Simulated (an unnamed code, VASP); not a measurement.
# ZrH2 in two plane-wave programs

One calculation is typed for both programs; each brings its own data sets. How far apart do they land? The cell is taken from a series of runs on this material, whose earlier steps may have relaxed, scaled, displaced or heated it; both programs get it as it stands.

Calculated with the unnamed code; plane waves, with VASP 6.6.1 beside it; PBEsol.

### Step 1. The starting structure

It takes space group Fm-3m (No. 225, cubic). The conventional cell has a = 4.764 Å, b = 4.764 Å, c = 4.764 Å, α = 90.00°, β = 90.00°, γ = 90.00°. Zr has 8 H at 2.06 Å nearest. Nearest to H lie 4 Zr at 2.06 Å. Farther neighbours are not listed.

### Step 2. VASP: zone-centre phonons, PBEsol

Second derivatives magnify differences that forces hide, and they need a tight electronic threshold.

Lines of VASP's logs that name or quote its potential files are left out.

Input file INCAR:

```
SYSTEM = ZrH2
PREC = Accurate
ENCUT = 500
EDIFF = 1E-08
NELM = 120
ISMEAR = 1
SIGMA = 0.15
LREAL = .FALSE.
ALGO = Normal
GGA = PS
NBANDS = 13
LASPH = .TRUE.
LORBIT = 11
LWAVE = .FALSE.
LCHARG = .FALSE.
ISIF = 2
IBRION = 8
GGA_COMPAT = .FALSE.
KPAR = 2
```

Input file POSCAR:

```
ZrH2
1.0
    0.0000000000      2.3817559003      2.3817559003
    2.3817559003      0.0000000000      2.3817559003
    2.3817559003      2.3817559003      0.0000000000
Zr H
1 2
Direct
    0.0000000000      0.0000000000      0.0000000000
    0.7500000000      0.7500000000      0.7500000000
    0.2500000000      0.2500000000      0.2500000000
```

Input file KPOINTS:

```
Automatic mesh
0
Gamma
16 16 16
0 0 0
```

The projector-augmented-wave data sets are Zr_sv and H (PBE family, release 64).

Run with:

```console
$ mpirun -np 2 vasp_std
```

Numbers of over 12 decimals in the logs are rounded to 6 here.

The log of the run:

```text
[banner, memory and clock lines left out]
running    2 mpi-ranks, on    1 nodes
 distrk:  each k-point on    1 cores,    2 groups
 distr:  one band on    1 cores,    1 groups

 POSCAR found type information on POSCAR ZrH
 POSCAR found :  2 types and       3 ions
|                                                                             |
|               ----> ADVICE to this user running VASP <----                  |
|                                                                             |
|     You enforced a specific xc type in the INCAR file but a different       |
|     [... a line on the potential file left out ...]
|     I HOPE YOU KNOW WHAT YOU ARE DOING!                                     |
|                                                                             |

 LDA part: xc-table for (Slater+PW92), standard interpolation
 POSCAR, INCAR and KPOINTS ok, starting setup
 FFT: planning ... GRIDC
 FFT: planning ... GRID_SOFT
 FFT: planning ... GRID
 WAVECAR not read
 entering main loop
       N       E                     dE             d eps       ncg     rms          rms(c)
DAV:   1     0.853498799841E+02    0.85350E+02   -0.74897E+03  3802   0.103E+03
DAV:   2    -0.157034352038E+02   -0.10105E+03   -0.97626E+02  4575   0.277E+02
DAV:   3    -0.188919468104E+02   -0.31885E+01   -0.31614E+01  5768   0.425E+01
DAV:   4    -0.189544681149E+02   -0.62521E-01   -0.62507E-01  4406   0.543E+00
DAV:   5    -0.189554707260E+02   -0.10026E-02   -0.10026E-02  5574   0.524E-01    0.182E+01
DAV:   6    -0.177870124857E+02    0.11685E+01   -0.11137E+00  4250   0.100E+01    0.703E+00
DAV:   7    -0.175785054336E+02    0.20851E+00   -0.54307E-01  4741   0.613E+00    0.852E-01
DAV:   8    -0.175805905980E+02   -0.20852E-02   -0.47518E-02  4980   0.200E+00    0.531E-01
DAV:   9    -0.175808280012E+02   -0.23740E-03   -0.15105E-03  4759   0.402E-01    0.656E-02
DAV:  10    -0.175806885174E+02    0.13948E-03   -0.13220E-04  4355   0.109E-01    0.345E-02
DAV:  11    -0.175806887844E+02   -0.26707E-06   -0.18018E-05  5115   0.405E-02    0.270E-03
DAV:  12    -0.175806886711E+02    0.11328E-06   -0.67092E-07  4830   0.633E-03    0.872E-04
DAV:  13    -0.175806885465E+02    0.12463E-06   -0.37783E-08  5200   0.134E-03    0.611E-04
DAV:  14    -0.175806885112E+02    0.35348E-07   -0.28581E-09  2385   0.621E-04    0.156E-04
DAV:  15    -0.175806885043E+02    0.68860E-08   -0.68914E-10  2310   0.316E-04
   1 F= -.17580689E+02 E0= -.17580119E+02  d E =-.170893E-02
 Linear response reoptimize wavefunctions to high precision
DAV:   1    -0.175806885031E+02    0.11698E-08   -0.13387E-10  2370   0.111E-04
DAV:   2    -0.175806885031E+02   -0.11141E-10   -0.34508E-11  2190   0.493E-05
 Linear response DOF=           2
 Linear response progress:
  Degree of freedom:   1/  2
       N       E                     dE             d eps       ncg     rms          rms(c)
RMM:   1    -0.688699593508E+00   -0.68870E+00    0.25856E+00  9806   0.147E+01
RMM:   2    -0.646147648428E+00    0.42552E-01   -0.18214E-01 14550   0.282E+00    0.130E-01
RMM:   3    -0.646960190117E+00   -0.81254E-03   -0.24055E-02 17213   0.897E-01    0.411E-02
RMM:   4    -0.647993288724E+00   -0.10331E-02   -0.41318E-03 21385   0.325E-01    0.283E-02
RMM:   5    -0.648406613848E+00   -0.41333E-03   -0.66890E-04 21428   0.125E-01    0.168E-02
RMM:   6    -0.648488408927E+00   -0.81795E-04   -0.12628E-04 20795   0.571E-02    0.664E-03
RMM:   7    -0.648427277270E+00    0.61132E-04   -0.34637E-05 21908   0.267E-02    0.341E-03
RMM:   8    -0.648424974235E+00    0.23030E-05   -0.15467E-05 21484   0.135E-02    0.143E-03
RMM:   9    -0.648439032506E+00   -0.14058E-04   -0.91094E-06 21249   0.777E-03    0.634E-04
RMM:  10    -0.648435085311E+00    0.39472E-05   -0.63802E-06 21855   0.458E-03    0.949E-05
RMM:  11    -0.648436512832E+00   -0.14275E-05   -0.43475E-06 22955   0.300E-03    0.210E-04
RMM:  12    -0.648437651497E+00   -0.11387E-05   -0.34001E-06 22303   0.211E-03    0.156E-04
RMM:  13    -0.648435100150E+00    0.25513E-05   -0.24935E-06 21944   0.160E-03    0.190E-04
RMM:  14    -0.648442212050E+00   -0.71119E-05   -0.18935E-06 18129   0.145E-03    0.126E-04
RMM:  15    -0.648440564808E+00    0.16472E-05   -0.16328E-06 19486   0.989E-04    0.612E-05
RMM:  16    -0.648441509636E+00   -0.94483E-06   -0.12353E-06 21973   0.748E-04    0.546E-05
RMM:  17    -0.648441565397E+00   -0.55762E-07   -0.10413E-06 23259   0.585E-04    0.648E-05
RMM:  18    -0.648441802741E+00   -0.23734E-06   -0.83696E-07 21385   0.478E-04    0.596E-05
 first order change of Fermi-energy   0.79250E-03
 force on displaced ion       1 direction 1 :  -8.549   0.000   0.000
 Linear response progress:
  Degree of freedom:   2/  2
       N       E                     dE             d eps       ncg     rms          rms(c)
RMM:   1    -0.160491790234E-01   -0.16049E-01    0.57565E-03 37317   0.704E-01
RMM:   2    -0.163315603569E-01   -0.28238E-03   -0.85308E-04 32090   0.142E-01    0.123E-01
RMM:   3    -0.166770772259E-01   -0.34552E-03   -0.29505E-04 31842   0.827E-02    0.663E-02
RMM:   4    -0.172912193630E-01   -0.61414E-03   -0.11996E-04 30859   0.604E-02    0.105E-02
RMM:   5    -0.174029078181E-01   -0.11169E-03   -0.12614E-05 33034   0.190E-02    0.141E-03
RMM:   6    -0.174006247743E-01    0.22830E-05   -0.20786E-06 36186   0.626E-03    0.908E-04
RMM:   7    -0.174022971252E-01   -0.16724E-05   -0.78951E-07 36544   0.239E-03    0.192E-04
RMM:   8    -0.174023817231E-01   -0.84598E-07   -0.32327E-07 36598   0.101E-03    0.870E-05
RMM:   9    -0.174023362967E-01    0.45426E-07   -0.28358E-07 38605   0.437E-04    0.347E-05
RMM:  10    -0.174023050912E-01    0.31205E-07   -0.15961E-07 39290   0.189E-04    0.880E-06
RMM:  11    -0.174022777786E-01    0.27313E-07   -0.84291E-08 38986   0.916E-05    0.555E-06
RMM:  12    -0.174022702541E-01    0.75245E-08   -0.55698E-08 39595   0.423E-05    0.312E-06
 first order change of Fermi-energy  -0.35619E-04
 force on displaced ion       2 direction 1 :  -4.933   0.000   0.000
 Linear response finished
```

OUTCAR, selected parts (step 2):

```text
ion  position               nearest neighbor table
   1  0.000  0.000  0.000-   2 2.06   2 2.06   2 2.06   2 2.06   3 2.06   3 2.06   3 2.06   3 2.06

  LATTYP: Found a face centered cubic cell.
 ALAT       =     4.7635118006

 Subroutine GETGRP returns: Found 48 space group operations
 (whereof 48 operations were pure point group operations)

The static configuration has the point symmetry O_h .

 Found    145 irreducible k-points:

   k-points           NKPTS =    145   k-points in BZ     NKDIM =    145   number of bands    NBANDS=     13

   dimension x,y,z NGX =    28 NGY =   28 NGZ =   28
   dimension x,y,z NGXF=    56 NGYF=   56 NGZF=   56

   ENCUT  =  500.0 eV  36.75 Ry    6.06 a.u.   6.14  6.14  6.14*2*pi/ulx,y,z

   NELECT =      14.0000    total number of electrons

 k-points in reciprocal lattice and weights: Automatic mesh
   0.00000000  0.00000000  0.00000000       0.000
   0.06250000  0.00000000  0.00000000       0.002
   0.12500000  0.00000000  0.00000000       0.002
   0.18750000  0.00000000  0.00000000       0.002
   0.25000000  0.00000000  0.00000000       0.002
   0.31250000  0.00000000  0.00000000       0.002
   0.37500000  0.00000000  0.00000000       0.002
   0.43750000  0.00000000  0.00000000       0.002
   0.50000000  0.00000000  0.00000000       0.001
[...]
-0.31250000  0.50000000  0.18750000       0.003
  -0.25000000  0.50000000  0.25000000       0.001

 average (electrostatic) potential at core
       1 -75.0579       2 -28.5325       3 -28.5325

  Total       -0.0098536     -0.0098536     -0.0098536      0.0000000      0.0000000      0.0000000
  in kB       -0.5842282     -0.5842282     -0.5842282      0.0000000      0.0000000      0.0000000
  external PRESSURE =      -0.5842282 kB  Pullay stress =       0.0000000 kB

  energy-cutoff  :      500.00
  volume of cell :       27.02
      direct lattice vectors                 reciprocal lattice vectors
     0.000000000  2.381755900  2.381755900    -0.209929154  0.209929154  0.209929154
     2.381755900  0.000000000  2.381755900     0.209929154 -0.209929154  0.209929154
     2.381755900  2.381755900  0.000000000     0.209929154  0.209929154 -0.209929154

 POSITION                                       TOTAL-FORCE (eV/Angst)
 -----------------------------------------------------------------------------------
      0.00000      0.00000      0.00000        -0.000000     -0.000000      0.000000
      3.57263      3.57263      3.57263         0.000000      0.000000      0.000000
      1.19088      1.19088      1.19088        -0.000000     -0.000000     -0.000000
 -----------------------------------------------------------------------------------
    total drift:                               -0.000000     -0.000000      0.000000

 Eigenvectors and eigenvalues of the dynamical matrix
 ----------------------------------------------------

   1 f  =   36.993089 THz   232.434433 2PiTHz 1233.956623 cm-1   152.991054 meV
             X         Y         Z           dx          dy          dz
      0.000000  0.000000  0.000000     0.000000    0.000000    0.000000
      3.572634  3.572634  3.572634     0.046706    0.531925   -0.463546
      1.190878  1.190878  1.190878    -0.046706   -0.531925    0.463546

   2 f  =   36.993089 THz   232.434433 2PiTHz 1233.956623 cm-1   152.991054 meV
             X         Y         Z           dx          dy          dz
      0.000000  0.000000  0.000000    -0.000000    0.000000   -0.000000
      3.572634  3.572634  3.572634     0.373463    0.375507    0.468529
      1.190878  1.190878  1.190878    -0.373463   -0.375507   -0.468529

   3 f  =   36.993089 THz   232.434433 2PiTHz 1233.956623 cm-1   152.991054 meV
             X         Y         Z           dx          dy          dz
      0.000000  0.000000  0.000000    -0.000000    0.000000   -0.000000
      3.572634  3.572634  3.572634     0.598618   -0.275772   -0.256136
      1.190878  1.190878  1.190878    -0.598618    0.275772    0.256136

   4 f  =   32.644618 THz   205.112182 2PiTHz 1088.907233 cm-1   135.007230 meV
             X         Y         Z           dx          dy          dz
      0.000000  0.000000  0.000000     0.017421   -0.103777   -0.102071
      3.572634  3.572634  3.572634    -0.083119    0.495145    0.487008
      1.190878  1.190878  1.190878    -0.083119    0.495145    0.487008

   5 f  =   32.644618 THz   205.112182 2PiTHz 1088.907233 cm-1   135.007230 meV
             X         Y         Z           dx          dy          dz
      0.000000  0.000000  0.000000     0.007926    0.103324   -0.103697
      3.572634  3.572634  3.572634    -0.037816   -0.492982    0.494765
      1.190878  1.190878  1.190878    -0.037816   -0.492982    0.494765

   6 f  =   32.644618 THz   205.112182 2PiTHz 1088.907233 cm-1   135.007230 meV
             X         Y         Z           dx          dy          dz
      0.000000  0.000000  0.000000     0.145346    0.006804    0.017889
      3.572634  3.572634  3.572634    -0.693481   -0.032464   -0.085351
      1.190878  1.190878  1.190878    -0.693481   -0.032464   -0.085351

   7 f/i=    0.004279 THz     0.026888 2PiTHz    0.142742 cm-1     0.017698 meV
             X         Y         Z           dx          dy          dz
      0.000000  0.000000  0.000000     0.115697   -0.982404   -0.002352
      3.572634  3.572634  3.572634     0.012124   -0.102950   -0.000246
      1.190878  1.190878  1.190878     0.012124   -0.102950   -0.000246

   8 f/i=    0.004279 THz     0.026888 2PiTHz    0.142742 cm-1     0.017698 meV
             X         Y         Z           dx          dy          dz
      0.000000  0.000000  0.000000     0.976860    0.114793    0.105242
      3.572634  3.572634  3.572634     0.102369    0.012030    0.011029
      1.190878  1.190878  1.190878     0.102369    0.012030    0.011029

   9 f/i=    0.004279 THz     0.026888 2PiTHz    0.142742 cm-1     0.017698 meV
             X         Y         Z           dx          dy          dz
      0.000000  0.000000  0.000000     0.104247    0.014631   -0.983579
      3.572634  3.572634  3.572634     0.010924    0.001533   -0.103074
      1.190878  1.190878  1.190878     0.010924    0.001533   -0.103074

 ELASTIC MODULI CONTR FROM IONIC RELAXATION (kBar)
 Direction    XX          YY          ZZ          XY          YZ          ZX
 --------------------------------------------------------------------------------
 XX          -0.0000      0.0000      0.0000     -0.0000      0.0000     -0.0000
 YY           0.0000     -0.0000      0.0000     -0.0000     -0.0000      0.0000
 ZZ           0.0000      0.0000     -0.0000      0.0000     -0.0000     -0.0000
 XY          -0.0000     -0.0000      0.0000   -376.2736      0.0000      0.0000
 YZ           0.0000     -0.0000     -0.0000      0.0000   -376.2736      0.0000
 ZX          -0.0000      0.0000     -0.0000      0.0000      0.0000   -376.2736
 --------------------------------------------------------------------------------
```

(Continued in part 2 of 2.)

[Lines on the potential files, build, host, timing and source positions are cut from VASP's logs without a mark.]

[Logs are printed without paths, hosts, clocks, repeated set-up lines and the standing remarks that a program may print on its own settings, such as how far it seeks lower states.]

[Hosts, paths, dates, database ids (printed as entryN), source tags and the programs' standing remarks are cut or masked in the printed files.]

[VASP runs that did not converge can be left out without a line of their own.]
